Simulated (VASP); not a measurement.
## Which magnetic order does Mn3GeC take?

Wanted: the lowest of several collinear orders of Mn3GeC. The start is a cell from a database of measured crystal structures.

Calculated with VASP 6.6.1; r2SCAN, DFT+U (Mn d 3 eV), spin-polarised, from parallel moments; plane waves and PAW (Ge, Mn, C), in the first sound run; inputs show where later runs differ.

## 1. The starting structure

Symmetry: I4/mcm, No. 140, tetragonal system. The conventional cell has a = 5.380 Å, b = 5.380 Å, c = 8.068 Å, α = 90.00°, β = 90.00°, γ = 90.00°. Nearest to Ge lie 8 Mn at 2.53 to 2.69 Å. Nearest to Mn lie 2 C at 2.02 Å and 4 Ge at 2.69 Å. Mn has 2 C at 1.94 Å and 2 Ge at 2.53 Å nearest. Nearest to C lie 6 Mn at 1.94 to 2.02 Å. Farther neighbours are not listed.

## 2. Relax in the ferromagnetic state

All later runs share one geometry, relaxed here from a start with parallel moments; where they turned over, the text says so.

File INCAR:

```
SYSTEM = Mn3GeC
PREC = Normal
ENCUT = 480
EDIFF = 1E-05
NELM = 120
ISMEAR = 0
SIGMA = 0.05
LREAL = .FALSE.
ALGO = Normal
METAGGA = R2SCAN
LASPH = .TRUE.
NBANDS = 58
ISPIN = 2
MAGMOM = 0 0 4 4 4 4 4 4 0 0
LDAU = .TRUE.
LDAUTYPE = 2
LDAUL = -1 2 -1
LDAUU = 0 3 0
LDAUJ = 0 0 0
LDAUPRINT = 1
LMAXMIX = 4
LORBIT = 11
LWAVE = .FALSE.
LCHARG = .FALSE.
KPAR = 2
IBRION = 2
NSW = 30
ISIF = 3
EDIFFG = -0.02
POTIM = 0.4
```

File POSCAR:

```
Mn3GeC
1.0
   -2.6900000000      2.6900000000      4.0340000000
    2.6900000000     -2.6900000000      4.0340000000
    2.6900000000      2.6900000000     -4.0340000000
Ge Mn C
2 6 2
Direct
    0.2500000000      0.7500000000      0.5000000000
    0.7500000000      0.2500000000      0.5000000000
    0.7500000000      0.7500000000      0.0000000000
    0.2500000000      0.2500000000      0.0000000000
    0.8000000000      0.7000000000      0.5000000000
    0.3000000000      0.8000000000      0.1000000000
    0.2000000000      0.3000000000      0.5000000000
    0.7000000000      0.2000000000      0.9000000000
    0.5000000000      0.5000000000      0.0000000000
    0.0000000000      0.0000000000      0.0000000000
```

File KPOINTS:

```
Automatic mesh
0
Gamma
5 5 5
0 0 0
```

Potentials, in the order of the species: Ge, Mn and C (PBE family, release 64).

Started as:

```console
mpirun -np 2 vasp_std
```

What it wrote:

```text
[banner, memory and clock lines left out]
running    2 mpi-ranks, on    1 nodes
[...]
|                                                                             |
|               ----> ADVICE to this user running VASP <----                  |
|                                                                             |
|     You enforced a specific xc type in the INCAR file but a different       |
|     [... a line on the potential file left out ...]
|     I HOPE YOU KNOW WHAT YOU ARE DOING!                                     |
|                                                                             |

 LDA part: xc-table for (None), standard interpolation
 POSCAR, INCAR and KPOINTS ok, starting setup
[...]
entering main loop
       N       E                     dE             d eps       ncg     rms          rms(c)
DAV:   1     0.486519305344E+03    0.48652E+03   -0.22154E+04  4176   0.115E+03
DAV:   2    -0.670797960395E+02   -0.55360E+03   -0.51126E+03  4176   0.301E+02
DAV:   3    -0.134427915168E+03   -0.67348E+02   -0.59368E+02  5008   0.126E+02
DAV:   4    -0.138791794033E+03   -0.43639E+01   -0.42607E+01  6400   0.339E+01
[...]
DAV:  15    -0.124689149396E+03   -0.15828E-04   -0.20358E-04  5878   0.113E-01    0.381E-02
DAV:  16    -0.124689162592E+03   -0.13196E-04   -0.28842E-05  3772   0.497E-02    0.203E-02
DAV:  17    -0.124689171516E+03   -0.89244E-05   -0.21811E-05  2812   0.343E-02
   1 F= -.12468917E+03 E0= -.12468483E+03  d E =-.124689E+03  mag=    22.5308
[... from here on, the cycles between the ionic steps are left out ...]
   2 F= -.12834770E+03 E0= -.12834540E+03  d E =-.365852E+01  mag=    25.8801
   3 F= -.12836591E+03 E0= -.12836310E+03  d E =-.367674E+01  mag=    25.8385
   4 F= -.12836540E+03 E0= -.12836282E+03  d E =-.367623E+01  mag=    25.8620
   5 F= -.12838797E+03 E0= -.12838538E+03  d E =-.225681E-01  mag=    25.8709
   6 F= -.12840901E+03 E0= -.12840663E+03  d E =-.436080E-01  mag=    25.8720
   7 F= -.12840926E+03 E0= -.12840713E+03  d E =-.438596E-01  mag=    25.8720
   8 F= -.12841881E+03 E0= -.12841664E+03  d E =-.955053E-02  mag=    25.8720
   9 F= -.12843792E+03 E0= -.12843567E+03  d E =-.286566E-01  mag=    25.8714
  10 F= -.12844189E+03 E0= -.12843936E+03  d E =-.326283E-01  mag=    25.7714
[...]
hard stop encountered!  aborting job ...
[...]
|     The electronic self-consistency was not achieved in the given           |
[...]
soft stop encountered!  aborting job ...
  11 F= -.12844419E+03 E0= -.12844173E+03  d E =-.491722E-02  mag=    25.8413
 deleting file STOPCAR
```

Run time: 26 min. Hardware: 2 MPI ranks of Intel Xeon Platinum 8375C at 2.90GHz (Ice Lake), shared host; peak memory 0.59 GiB.

The logs omit lines about the potential files and the build; timing stands in the text.

Step by step:

```
step  energy less that of the first step (eV)  largest force (eV/Å)  pressure (GPa)  volume (Å³)
   1                                   0.0000                0.2926           36.90       116.76
   2                                  -3.6585                0.1733           -1.99       157.01
   3                                  -3.6767                0.1770            0.05       153.67
   4                                  -3.6762                0.1766           -0.52       154.48
   5                                  -3.6988                0.1804           -0.36       154.39
   6                                  -3.7198                0.1899           -0.16       154.16
   7                                  -3.7201                0.1888           -0.14       154.13
   8                                  -3.7296                0.1732            0.11       153.75
   9                                  -3.7487                0.1162            0.88       152.63
  10                                  -3.7527                0.0572            2.18       150.39
```

```
conventional cell, symmetrised  before  after   change
                         a (Å)   5.380  5.950  +10.6 %
                         b (Å)   5.380  5.950  +10.6 %
                         c (Å)   8.068  8.496   +5.3 %
              volume (Å³/atom)   11.68  15.04  +28.8 %
```

The atoms that moved most (Å, as changes of fractional coordinates times the final cell):

```
atom      dx      dy     dz  length
 Mn8   0.115   0.115  0.000   0.162
 Mn5   0.115  -0.115  0.000   0.162
 Mn6  -0.115  -0.115  0.000   0.162
 Mn7  -0.115   0.115  0.000   0.162
```

Final coordinates:

```xyz
10
Lattice="-2.9750 2.9750 4.2480 2.9750 -2.9750 4.2480 2.9750 2.9750 -4.2480" Properties=species:S:1:pos:R:3 pbc="T T T"
Ge    2.9750    0.0000    2.1240
Ge    0.0000    2.9750    2.1240
Mn    0.0000    0.0000    6.3720
Mn    0.0000    0.0000    2.1240
Mn    1.3046    1.6704    4.2480
Mn    1.6704   -1.3046    4.2480
Mn    1.6704    1.3046    0.0000
Mn    1.3046    4.2797    0.0000
C     0.0000    0.0000    4.2480
C     0.0000    0.0000    0.0000
```

The stop cut the electronic loop of the last step short, so that step is set aside; the step before it may be unsound too where the loop had begun to diverge.

The run met its time limit with a largest force of 0.06 eV/Å at its last finished step, so it is continued.

## 3. Going on with the relaxation

The relaxation goes on from where it stopped.

Edit INCAR of step 2 so:

```diff
@@ -25,3 +25,3 @@
 KPAR = 2
-IBRION = 2
+IBRION = 1
 NSW = 30
@@ -29,2 +29,2 @@
 EDIFFG = -0.02
-POTIM = 0.4
+POTIM = 0.3
```

File POSCAR:

```
Mn3GeC
1.0
   -2.9808128947      2.9808128947      4.2531387518
    2.9808128947     -2.9808128947      4.2531387518
    2.9808128947      2.9808128947     -4.2531387518
Ge Mn C
2 6 2
Direct
    0.2500000000      0.7500000000      0.5000000000
    0.7500000000      0.2500000000      0.5000000000
    0.7500000000      0.7500000000      0.0000000000
    0.2500000000      0.2500000000      0.0000000000
    0.7807374781      0.7192625219      0.5000000000
    0.2807374781      0.7807374781      0.0614749562
    0.2192625219      0.2807374781      0.5000000000
    0.7192625219      0.2192625219      0.9385250438
    0.5000000000      0.5000000000      0.0000000000
    0.0000000000      0.0000000000      0.0000000000
```

KPOINTS is that of step 2.

Started as:

```console
mpirun -np 2 vasp_std
```

What it wrote:

```text
[banner, memory and clock lines left out]
running    2 mpi-ranks, on    1 nodes
[...]
[... a notice as in an earlier step ...]

 LDA part: xc-table for (None), standard interpolation
 POSCAR, INCAR and KPOINTS ok, starting setup
[...]
entering main loop
       N       E                     dE             d eps       ncg     rms          rms(c)
DAV:   1     0.437499887295E+03    0.43750E+03   -0.21911E+04  4176   0.107E+03
DAV:   2    -0.742982877482E+02   -0.51180E+03   -0.47331E+03  4176   0.278E+02
DAV:   3    -0.136323409801E+03   -0.62025E+02   -0.54984E+02  5350   0.115E+02
DAV:   4    -0.140634947705E+03   -0.43115E+01   -0.42080E+01  6472   0.307E+01
[...]
DAV:  14    -0.128525361763E+03   -0.65954E-04   -0.95035E-05  5708   0.915E-02    0.457E-02
DAV:  15    -0.128525384487E+03   -0.22725E-04   -0.40565E-05  5258   0.580E-02    0.241E-02
DAV:  16    -0.128525389197E+03   -0.47094E-05   -0.10043E-05  2918   0.224E-02
   1 F= -.12852539E+03 E0= -.12852298E+03  d E =-.128525E+03  mag=    25.8255
[... from here on, the cycles between the ionic steps are left out ...]
   2 F= -.12855241E+03 E0= -.12855038E+03  d E =-.270176E-01  mag=    25.8720
   3 F= -.12855406E+03 E0= -.12855203E+03  d E =-.165220E-02  mag=    25.8720
   4 F= -.12855455E+03 E0= -.12855257E+03  d E =-.489128E-03  mag=    25.8720
   5 F= -.12854877E+03 E0= -.12854653E+03  d E =0.577554E-02  mag=    25.8720
   6 F= -.12855648E+03 E0= -.12855479E+03  d E =-.771031E-02  mag=    25.8720
   7 F= -.12855614E+03 E0= -.12855432E+03  d E =0.342748E-03  mag=    25.8720
   8 F= -.12855641E+03 E0= -.12855458E+03  d E =-.273223E-03  mag=    25.8720
   9 F= -.12855503E+03 E0= -.12855320E+03  d E =0.138637E-02  mag=    25.8720
  10 F= -.12855558E+03 E0= -.12855376E+03  d E =-.556500E-03  mag=    25.8720
  11 F= -.12855334E+03 E0= -.12855147E+03  d E =0.224157E-02  mag=    25.8720
  12 F= -.12854801E+03 E0= -.12854605E+03  d E =0.533538E-02  mag=    25.8720
  13 F= -.12855841E+03 E0= -.12855659E+03  d E =-.104011E-01  mag=    25.8720
  14 F= -.12856092E+03 E0= -.12855906E+03  d E =-.251000E-02  mag=    25.8720
[...]
hard stop encountered!  aborting job ...
[...]
soft stop encountered!  aborting job ...
  15 F= -.12856499E+03 E0= -.12856304E+03  d E =-.390044E-02  mag=    25.8720
 deleting file STOPCAR
```

Elapsed: 25 min, on 2 MPI ranks; peak memory 0.71 GiB.

Step by step:

```
step  energy less that of the first step (eV)  largest force (eV/Å)  pressure (GPa)  volume (Å³)
   1                                   0.0000                0.0578            2.37       151.16
   2                                  -0.0270                0.0541            0.42       154.12
   3                                  -0.0287                0.0554            0.03       154.76
   4                                  -0.0292                0.0587            0.02       154.80
   5                                  -0.0234                0.0598            0.12       154.64
   6                                  -0.0311                0.0434           -0.03       154.85
   7                                  -0.0308                0.0469            0.02       154.80
   8                                  -0.0310                0.0561            0.02       154.83
   9                                  -0.0296                0.0540            0.08       154.71
  10                                  -0.0302                0.0590            0.09       154.72
  11                                  -0.0280                0.0597            0.04       154.75
  12                                  -0.0226                0.0733            0.10       154.68
  13                                  -0.0330                0.0397            0.00       154.80
  14                                  -0.0355                0.0359            0.00       154.79
```

```
conventional cell, symmetrised  before  after  change
                         a (Å)   5.962  6.022  +1.0 %
                         b (Å)   5.962  6.022  +1.0 %
                         c (Å)   8.506  8.536  +0.4 %
              volume (Å³/atom)   15.12  15.48  +2.4 %
```

The atoms that moved most (Å, as changes of fractional coordinates times the final cell):

```
atom      dx      dy     dz  length
 Mn8   0.029   0.029  0.000   0.041
 Mn5   0.029  -0.029  0.000   0.041
 Mn7  -0.029   0.029  0.000   0.041
 Mn6  -0.029  -0.029  0.000   0.041
```

Final coordinates:

```xyz
10
Lattice="-3.0111 3.0111 4.2680 3.0111 -3.0111 4.2680 3.0111 3.0111 -4.2680" Properties=species:S:1:pos:R:3 pbc="T T T"
Ge    3.0111    0.0000    2.1340
Ge    0.0000    3.0111    2.1340
Mn    0.0000    0.0000    6.4020
Mn    0.0000    0.0000    2.1340
Mn    1.3495    1.6616    4.2680
Mn    1.6616   -1.3495    4.2680
Mn    1.6616    1.3495    0.0000
Mn    1.3495    4.3606    0.0000
C     0.0000    0.0000    4.2680
C     0.0000    0.0000    0.0000
```

The stop cut the electronic loop of the last step short, so that step is set aside; the step before it may be unsound too where the loop had begun to diverge.

The run met its time limit with a largest force of 0.04 eV/Å at its last finished step, short of the threshold.

## 4. Magnetic order, start order fm, signs ++++++

This step: r2SCAN, DFT+U (Mn d 3 eV), spin-polarised, from parallel moments; plane waves and PAW (Ge, Mn, C) (VASP 6.6.1).

Each run starts from other signs of the moments at the same geometry and cutoff; gentle mixing helps it keep them. Any wave vector in a name is a fraction of the reciprocal vectors of the first cell as typed.

File INCAR:

```
SYSTEM = Mn3GeC
PREC = Normal
ENCUT = 480
EDIFF = 1E-06
NELM = 150
ISMEAR = 0
SIGMA = 0.05
LREAL = .FALSE.
ALGO = Normal
METAGGA = R2SCAN
LASPH = .TRUE.
NBANDS = 49
ISPIN = 2
MAGMOM = 0 0 4 4 4 4 4 4 0 0
LDAU = .TRUE.
LDAUTYPE = 2
LDAUL = -1 2 -1
LDAUU = 0 3 0
LDAUJ = 0 0 0
LDAUPRINT = 1
LMAXMIX = 4
LORBIT = 11
LWAVE = .FALSE.
LCHARG = .TRUE.
KPAR = 2
AMIX = 0.2
BMIX = 1E-04
AMIX_MAG = 0.8
BMIX_MAG = 1E-04
```

File POSCAR:

```
Mn3GeC
1.0
   -3.0117956475      3.0117956475      4.2658297577
    3.0117956475     -3.0117956475      4.2658297577
    3.0117956475      3.0117956475     -4.2658297577
Ge Mn C
2 6 2
Direct
    0.2500000000      0.7500000000      0.5000000000
    0.7500000000      0.2500000000      0.5000000000
    0.7500000000      0.7500000000      0.0000000000
    0.2500000000      0.2500000000      0.0000000000
    0.7759120060      0.7240879940      0.5000000000
    0.2759120060      0.7759120060      0.0518240120
    0.2240879940      0.2759120060      0.5000000000
    0.7240879940      0.2240879940      0.9481759880
    0.5000000000      0.5000000000      0.0000000000
    0.0000000000      0.0000000000      0.0000000000
```

KPOINTS is that of step 3.

Started as:

```console
mpirun -np 2 vasp_std
```

What it wrote:

```text
[... set-up lines as in an earlier step ...]
 entering main loop
       N       E                     dE             d eps       ncg     rms          rms(c)
DAV:   1     0.438253458742E+03    0.43825E+03   -0.22545E+04  3528   0.127E+03
DAV:   2    -0.689539858628E+02   -0.50721E+03   -0.48196E+03  3528   0.326E+02
DAV:   3    -0.135179079225E+03   -0.66225E+02   -0.58418E+02  5112   0.132E+02
DAV:   4    -0.140454324293E+03   -0.52752E+01   -0.51045E+01  5643   0.405E+01
DAV:   5    -0.140550544082E+03   -0.96220E-01   -0.96056E-01  5584   0.677E+00    0.313E+01
DAV:   6    -0.125035209692E+03    0.15515E+02   -0.65396E+01  5812   0.769E+01    0.259E+01
DAV:   7    -0.128123073391E+03   -0.30879E+01   -0.80724E+00  5549   0.187E+01    0.208E+01
DAV:   8    -0.128527669681E+03   -0.40460E+00   -0.80085E-01  5621   0.576E+00    0.151E+01
DAV:   9    -0.128565073180E+03   -0.37403E-01   -0.32433E-01  5179   0.570E+00    0.379E+00
DAV:  10    -0.128559747608E+03    0.53256E-02   -0.47929E-02  5198   0.206E+00    0.821E-01
DAV:  11    -0.128561864955E+03   -0.21173E-02   -0.14312E-02  5669   0.760E-01    0.357E-01
DAV:  12    -0.128562233996E+03   -0.36904E-03   -0.18365E-03  5348   0.325E-01    0.200E-01
DAV:  13    -0.128562350445E+03   -0.11645E-03   -0.14553E-03  4972   0.275E-01    0.897E-02
DAV:  14    -0.128562363430E+03   -0.12985E-04   -0.10925E-04  5672   0.928E-02    0.529E-02
DAV:  15    -0.128562366284E+03   -0.28542E-05   -0.35841E-05  5341   0.368E-02    0.255E-02
DAV:  16    -0.128562364564E+03    0.17209E-05   -0.98895E-06  4438   0.195E-02    0.135E-02
DAV:  17    -0.128562365299E+03   -0.73555E-06   -0.42724E-06  4571   0.187E-02
   1 F= -.12856237E+03 E0= -.12856056E+03  d E =-.361531E-02  mag=    25.8720
```

It took 3.9 min on 2 MPI ranks; peak memory 0.65 GiB.

[end of part 1 of 6]

[Lines on the potential files, build, host, timing and source positions are cut from VASP's logs without a mark.]

[Logs are printed without paths, hosts, clocks, repeated set-up lines and the standing remarks that a program may print on its own settings, such as how far it seeks lower states.]

[Hosts, paths, dates, database ids (printed as entryN), source tags and the programs' standing remarks are cut or masked in the printed files.]

[In band tables of VASP the shares of atoms and orbitals are scaled to a sum of 1 inside the atoms' spheres.]

[Runs that stopped without an error message from VASP are left out.]
